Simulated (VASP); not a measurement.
# HfOs (Pm-3m) in VASP: further runs

HfOs is run at these levels: PBEsol; tasks: elastic constants.

Everything below comes from runs of VASP 6.6.1. Logs are shortened: lines on timing, memory, paths and dates and some standing lists are left out, and cuts for length are marked.

## Step 1: The cell of the first run

The structure is cubic, space group Pm-3m (No. 221). The conventional cell has a = 3.165 Å, b = 3.165 Å, c = 3.165 Å, α = 90.00°, β = 90.00°, γ = 90.00°. Hf (site symmetry m-3m) has 8 Os at 2.74 Å and 6 Hf at 3.16 Å within 3.6 Å. Os (site symmetry m-3m) has 8 Hf at 2.74 Å and 6 Os at 3.16 Å within 3.6 Å.

## Step 2: Elastic constants, PBEsol

Contents of INCAR:

```
SYSTEM = HfOs
  PREC = Accurate
  ENCUT = 600
  EDIFF = 1E-8
  ISMEAR = -1
  SIGMA = 0.1
  LREAL = .False.
  LASPH = .True.
  NELM = 120
  ALGO = Normal
  ISIF = 3
  LWAVE = .False.
  LCHARG = .True.
  GGA = PS
  NBANDS = 16
  IBRION = 6
  NFREE = 2
  POTIM = 0.015
  NSW = 1
  GGA_COMPAT = .False.
```

Contents of KPOINTS:

```
regular mesh
0
Gamma
  14 14 14
  0 0 0
```

Contents of POSCAR:

```
HfOs
1.0
    3.1646774972      0.0000000000      0.0000000000
    0.0000000000      3.1646774972      0.0000000000
    0.0000000000      0.0000000000      3.1646774972
Hf Os
1 1
Direct
    0.0000000000      0.0000000000      0.0000000000
    0.5000000000      0.5000000000      0.5000000000
```

Potentials or basis: VASP PAW PBE potentials, release 64 (Hf_pv, Os).

On the command line:

```console
$ cat potpaw_PBE.64/Hf_pv/POTCAR potpaw_PBE.64/Os/POTCAR > POTCAR
$ mpirun -np 1 vasp_std > vasp.out
```

OUTCAR:

```text
SYSTEM = HfOs
   PREC = Accurate
   ENCUT = 600
   EDIFF = 1E-8
   ISMEAR = -1
   LREAL = .False.
   LASPH = .True.
   NELM = 120
   ISIF = 3
   GGA = PS
   IBRION = 6
   NFREE = 2
   POTIM = 0.015
   NSW = 1

 ion  position               nearest neighbor table
   1  0.000  0.000  0.000-   2 2.74   2 2.74   2 2.74   2 2.74   2 2.74   2 2.74   2 2.74   2 2.74

   2  0.500  0.500  0.500-   1 2.74   1 2.74   1 2.74   1 2.74   1 2.74   1 2.74   1 2.74   1 2.74

  LATTYP: Found a simple cubic cell.
 ALAT       =     3.1646774972

  Lattice vectors:

 A1 = (   3.1646774972,   0.0000000000,   0.0000000000)
 A2 = (   0.0000000000,   3.1646774972,   0.0000000000)
 A3 = (   0.0000000000,   0.0000000000,   3.1646774972)

Analysis of symmetry for initial positions (statically):
=====================================================================
 Subroutine PRICEL returns:
 Original cell was already a primitive cell.

 Routine SETGRP: Setting up the symmetry group for a
 simple cubic supercell.

 Subroutine GETGRP returns: Found 48 space group operations
 (whereof 48 operations were pure point group operations)
 out of a pool of 48 trial point group operations.

The static configuration has the point symmetry O_h .

Analysis of symmetry for dynamics (positions and initial velocities):
=====================================================================
 Subroutine PRICEL returns:
 Original cell was already a primitive cell.

 Routine SETGRP: Setting up the symmetry group for a
 simple cubic supercell.

 Subroutine GETGRP returns: Found 48 space group operations
 (whereof 48 operations were pure point group operations)
 out of a pool of 48 trial point group operations.

The dynamic configuration has the point symmetry O_h .

 Subroutine INISYM returns: Found 48 space group operations
 (whereof 48 operations are pure point group operations),
 and found     1 'primitive' translations

----------------------------------------------------------------------------------------

                                     Primitive cell

  volume of cell :      31.6948

  direct lattice vectors                    reciprocal lattice vectors
     3.164677497  0.000000000  0.000000000     0.315987964  0.000000000  0.000000000
     0.000000000  3.164677497  0.000000000     0.000000000  0.315987964  0.000000000
     0.000000000  0.000000000  3.164677497     0.000000000  0.000000000  0.315987964

  length of vectors
     3.164677497  3.164677497  3.164677497     0.315987964  0.315987964  0.315987964

  position of ions in fractional coordinates (direct lattice)
     0.000000000  0.000000000  0.000000000
     0.500000000  0.500000000  0.500000000

  ion indices of the primitive-cell ions
   primitive index   ion index
                 1           1
                 2           2

----------------------------------------------------------------------------------------

 KPOINTS: regular mesh

Automatic generation of k-mesh.
 Grid dimensions read from file:
 generate k-points for:   14   14   14

 Generating k-lattice:

  Cartesian coordinates                     Fractional coordinates (reciprocal lattice)
     0.022570569  0.000000000  0.000000000     0.071428571  0.000000000  0.000000000
     0.000000000  0.022570569  0.000000000     0.000000000  0.071428571  0.000000000
     0.000000000  0.000000000  0.022570569     0.000000000  0.000000000  0.071428571
[... 104 lines left out ...]
  free energy    TOTEN  =       -24.07834092 eV

  energy without entropy =      -24.06873260  energy(sigma->0) =      -24.07353676

------------------------ aborting loop because EDIFF is reached ----------------------------------------

  FORCE on cell =-STRESS in cart. coord.  units (eV):
  Direction    XX          YY          ZZ          XY          YZ          ZX
  --------------------------------------------------------------------------------------
  -------------------------------------------------------------------------------------
  Total        2.8308808      2.8308808      2.8308808      0.0000000      0.0000000     -0.0000000
  in kB      143.1013681    143.1013681    143.1013681      0.0000000      0.0000000     -0.0000000
  external PRESSURE =     143.1013681 kB  Pullay stress =       0.0000000 kB
[... 89 lines left out ...]
  FREE ENERGIE OF THE ION-ELECTRON SYSTEM (eV)
  ---------------------------------------------------
  free  energy   TOTEN  =       -24.0238257915 eV

  energy  without entropy=      -24.0137565402  energy(sigma->0) =      -24.01879117

[... ionic steps 4 to 14 ...]

--------------------------------------- Ionic step       15  -------------------------------------------

 number of electron      17.9999999 magnetization

------------------------ aborting loop because EDIFF is reached ----------------------------------------
[... 67 lines left out ...]
--------------------------------------- Ionic step       17  -------------------------------------------

 number of electron      17.9999999 magnetization

 Free energy of the ion-electron system (eV)
  ---------------------------------------------------
  ext. energy  EPLUGINS =         0.00000000
  ---------------------------------------------------
  free energy    TOTEN  =       -24.07715344 eV

  energy without entropy =      -24.06755473  energy(sigma->0) =      -24.07235408

 E-fermi :   7.6392     XC(G=0): -13.2419

 val. band max:        7.6210944089   @ k =   0.0000   0.3571   0.0714
 cond. band min:       7.7236871162   @ k =   0.0000   0.5000   0.1429
 fundamental gap:      0.1025927073
 Fermi energy:         7.6392208455

 k-point     1 :       0.0000    0.0000    0.0000
  band No.  band energies     occupation
      1     -22.4227      2.00000
      2     -22.4225      2.00000
      3     -22.4225      2.00000
      4      -1.7414      2.00000
      5       1.8021      2.00000
      6       1.8034      2.00000
[... 433 lines left out ...]
      3     -22.3902      2.00000
      4       1.3279      2.00000
      5       2.8371      2.00000
      6       4.2386      2.00000
[... 8 lines left out ...]
     15      14.6190      0.00000
     16      19.9638      0.00000

 [... further k-points ...]

------------------------ aborting loop because EDIFF is reached ----------------------------------------

  FORCE on cell =-STRESS in cart. coord.  units (eV):
  Direction    XX          YY          ZZ          XY          YZ          ZX
  --------------------------------------------------------------------------------------
  -------------------------------------------------------------------------------------
  Total        2.8333678      2.8365473      2.8365473      0.0000000     -0.0000000      0.0000000
  in kB      143.2270863    143.3878125    143.3878125      0.0000000     -0.0000000      0.0000000
  external PRESSURE =     143.3342371 kB  Pullay stress =       0.0000000 kB
[... 17 lines left out ...]
  FREE ENERGIE OF THE ION-ELECTRON SYSTEM (eV)
  ---------------------------------------------------
  free  energy   TOTEN  =       -24.0771534352 eV

  energy  without entropy=      -24.0675547262  energy(sigma->0) =      -24.07235408

 INTERNAL STRAIN TENSORS FROM STRAINED CELLS
 ============================================

 INTERNAL STRAIN TENSOR FOR ION    1 for displacements in x,y,z  (eV/Angst):
          X           Y           Z          XY          YZ          ZX
  --------------------------------------------------------------------------------
  x     0.00000     0.00000     0.00000     0.00000     0.00000     0.00000
  y     0.00000     0.00000     0.00000     0.00000     0.00000     0.00000
  z     0.00000     0.00000     0.00000     0.00000     0.00000     0.00000

 INTERNAL STRAIN TENSORS FROM DISPLACED ATOMS
 ============================================

 INTERNAL STRAIN TENSOR FOR ION    1 for displacements in x,y,z  (eV/Angst):
          X           Y           Z          XY          YZ          ZX
  --------------------------------------------------------------------------------
  x     0.00000     0.00000     0.00000     0.00000     0.00000     0.00000
  y     0.00000     0.00000     0.00000     0.00000     0.00000     0.00000
  z     0.00000     0.00000     0.00000     0.00000     0.00000     0.00000

 INTERNAL STRAIN TENSOR FOR ION    2 for displacements in x,y,z  (eV/Angst):
          X           Y           Z          XY          YZ          ZX
  --------------------------------------------------------------------------------
  x     0.00000     0.00000     0.00000     0.00000     0.00000     0.00000
  y     0.00000     0.00000     0.00000     0.00000     0.00000     0.00000
  z     0.00000     0.00000     0.00000     0.00000     0.00000     0.00000

 Eigenvectors and eigenvalues of the dynamical matrix
 ----------------------------------------------------

   1 f  =    5.290712 THz    33.242522 2PiTHz  176.479147 cm-1    21.880616 meV
             X         Y         Z           dx          dy          dz
      0.000000  0.000000  0.000000     0.000000    0.718198    0.000000
      1.582339  1.582339  1.582339     0.000000   -0.695839    0.000000
[... 21 lines left out ...]
   6 f/i=    0.000383 THz     0.002408 2PiTHz    0.012784 cm-1     0.001585 meV
             X         Y         Z           dx          dy          dz
      0.000000  0.000000  0.000000    -0.000000    0.000000   -0.695839
      1.582339  1.582339  1.582339     0.000000    0.000000   -0.718198

--------------------------------------------------------------------------------------------------------

 ELASTIC MODULI CONTR FROM IONIC RELAXATION (kBar)
 Direction    XX          YY          ZZ          XY          YZ          ZX
 --------------------------------------------------------------------------------
 XX           0.0000      0.0000      0.0000      0.0000      0.0000      0.0000
 YY           0.0000      0.0000      0.0000      0.0000      0.0000      0.0000
 ZZ           0.0000      0.0000      0.0000      0.0000      0.0000      0.0000
 XY           0.0000      0.0000      0.0000      0.0000      0.0000      0.0000
 YZ           0.0000      0.0000      0.0000      0.0000      0.0000      0.0000
 ZX           0.0000      0.0000      0.0000      0.0000      0.0000      0.0000
 --------------------------------------------------------------------------------

 TOTAL ELASTIC MODULI (kBar)
 Direction    XX          YY          ZZ          XY          YZ          ZX
 --------------------------------------------------------------------------------
 XX        5124.9911   1801.5828   1801.5828      0.0000      0.0000      0.0000
 YY        1801.5828   5124.9911   1801.5828     -0.0000      0.0000     -0.0000
 ZZ        1801.5828   1801.5828   5124.9911      0.0000     -0.0000      0.0000
 XY           0.0000     -0.0000      0.0000   1375.6095      0.0000      0.0000
 YZ           0.0000      0.0000     -0.0000      0.0000   1375.6095      0.0000
 ZX           0.0000     -0.0000      0.0000      0.0000      0.0000   1375.6095
 --------------------------------------------------------------------------------
```

Run time: 27 min. Hardware: 1 thread of AMD EPYC 9R45 (Zen 5), shared host; peak memory 0.86 GiB.

Results:

* Elastic constants C11, C12, C44: 527, 194, 138 GPa
* Voigt bulk modulus: 305 GPa
* Highest phonon frequency at Γ: 176 cm⁻¹

Phonon frequencies in cm⁻¹ (negative: imaginary):
| q point | frequencies |
| --- | --- |
| (0.000, 0.000, 0.000) | 0 0 0 176 176 176 |

Elastic tensor in Voigt notation (GPa, in the Cartesian axes of the cell as first typed):
```
527 194 194   0   0   0
194 527 194   0   0   0
194 194 527   0   0   0
  0   0   0 138   0   0
  0   0   0   0 138   0
  0   0   0   0   0 138
```

Clamped-ion elastic tensor (GPa):
```
527 194 194   0   0   0
194 527 194   0   0   0
194 194 527   0   0   0
  0   0   0 138   0   0
  0   0   0   0 138   0
  0   0   0   0   0 138
```

Note on the elastic constants: the cell is under a pressure of 14.3 GPa, the mean of the first three numbers on the first "in kB" line of OUTCAR. By the convention of its IBRION = 6 tables, VASP leaves the pressure out of the nine constants of the upper-left block (C11, C12, …, C33). The slopes of stress against strain, which give the moduli and decide stability, include it. So 14.3 GPa was added to those nine, and the others, such as C44, are unchanged. That makes C11 527 GPa in place of 512, and the Voigt bulk modulus 305 GPa in place of 291. The table in the OUTCAR excerpt is as VASP printed it.

Caveat: the cell is under stress, which shifts elastic constants; the PAW data sets were made with another functional, which shifts forces and pressure a little; spin-orbit coupling is left out, which moves the levels of the heavy elements.

## Step 3: Elastic constants, PBEsol

This run uses another cell than the first one, of 16.69 Å³/atom.

Contents of INCAR:

```
SYSTEM = HfOs
PREC = Accurate ; ENCUT = 600
EDIFF = 1E-8 ; ISMEAR = -1
SIGMA = 0.1 ; LREAL = .False.
LASPH = .True. ; NELM = 120
ALGO = Normal ; ISIF = 3
LWAVE = .False. ; LCHARG = .True.
GGA = PS ; NBANDS = 16
IBRION = 6 ; NFREE = 2
POTIM = 0.015 ; NSW = 1
GGA_COMPAT = .False.
```

KPOINTS is that of step 2.

Contents of POSCAR:

```
HfOs
1.0
    3.2196769637      0.0000000000      0.0000000000
    0.0000000000      3.2196769637      0.0000000000
    0.0000000000      0.0000000000      3.2196769637
Hf Os
1 1
Direct
    0.0000000000      0.0000000000      0.0000000000
    0.5000000000      0.5000000000      0.5000000000
```

Potentials or basis: VASP PAW PBE potentials, release 64 (Hf_pv, Os).

On the command line:

```console
$ cat potpaw_PBE.64/Hf_pv/POTCAR potpaw_PBE.64/Os/POTCAR > POTCAR
$ mpirun -np 1 vasp_std > vasp.out
```

It took 65 min on 1 thread of Oxide Virtual Turin-like, shared host; peak memory 0.9 GiB.

The run converged. Its results:

| Quantity | Value |
| --- | --- |
| Elastic constants C11, C12, C44 | 449, 145, 115 GPa |
| Voigt bulk modulus | 247 GPa |
| Highest phonon frequency at Γ | 157 cm⁻¹ |

Phonon frequencies in cm⁻¹ (negative: imaginary):
```tsv
q point	frequencies
(0.000, 0.000, 0.000)	0 0 0 157 157 157
```

Elastic tensor in Voigt notation (GPa, in the Cartesian axes of the cell as first typed):
```
449 145 145   0   0   0
145 449 145   0   0   0
145 145 449   0   0   0
  0   0   0 115   0   0
  0   0   0   0 115   0
  0   0   0   0   0 115
```

Clamped-ion elastic tensor (GPa):
```
449 145 145   0   0   0
145 449 145   0   0   0
145 145 449   0   0   0
  0   0   0 115   0   0
  0   0   0   0 115   0
  0   0   0   0   0 115
```

Note on the elastic constants: here the cell is under a pressure of 0.10 GPa, so 0.10 GPa was added to the nine constants of the upper-left block (C11, C12, …, C33).

Caveat: the PAW data sets were made with another functional, which shifts forces and pressure a little; spin-orbit coupling is left out, which moves the levels of the heavy elements.
